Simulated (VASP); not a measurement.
Here is a VASP 6.6.1 calculation.

File INCAR:

```
ALGO     = Normal         # electronic algorithm
EDIFF    = 1E-7           # SCF threshold, eV
ENCUT    = 520            # plane-wave cutoff, eV
GGA      = PS             # functional
ISIF     = 2              # what is computed and relaxed
ISMEAR   = -1             # smearing method
LASPH    = T              # aspherical terms in the spheres
LCHARG   = F              # write CHGCAR
LREAL    = F              # projectors in reciprocal space
LWAVE    = F              # write WAVECAR
NBANDS   = 19             # bands
NELM     = 100            # most SCF steps
PREC     = Accurate       # precision mode
SIGMA    = 0.15           # smearing width, eV
```

File KPOINTS:

```
k-points
0
Gamma
  2 2 2
```

POSCAR

```
YTl
1.0
    3.7510000000      0.0000000000      0.0000000000
    0.0000000000      3.7510000000      0.0000000000
    0.0000000000      0.0000000000      3.7510000000
Y Tl
1 1
Direct
    0.5000000000      0.5000000000      0.5000000000
    0.0000000000      0.0000000000      0.0000000000
```

Potentials or basis: VASP PAW PBE potentials, release 64 (Y_sv, Tl_d).

The run is started by

```sh
$ cat potpaw_PBE.64/Y_sv/POTCAR potpaw_PBE.64/Tl_d/POTCAR > POTCAR
$ mpirun -np 1 vasp_std > vasp.out
```

(1) What does it give for the pressure?

(2) Predict the band gap on the k mesh.

Answers

(1) -0.7 GPa.

(2) zero (band 12 reaches 5.94 eV, above the bottom of band 13 at 3.44 eV).

Caveat: the k points lie up to 0.84 Å⁻¹ apart; the PAW data sets were made with another functional, which shifts forces and pressure a little; spin-orbit coupling is left out, which moves the levels of the heavy elements.

Timing: the PBEsol single point behind this (2 atoms in its input) needed 22 s (wall time) on one MPI rank of Intel Xeon 8259CL. The host was shared with other jobs.
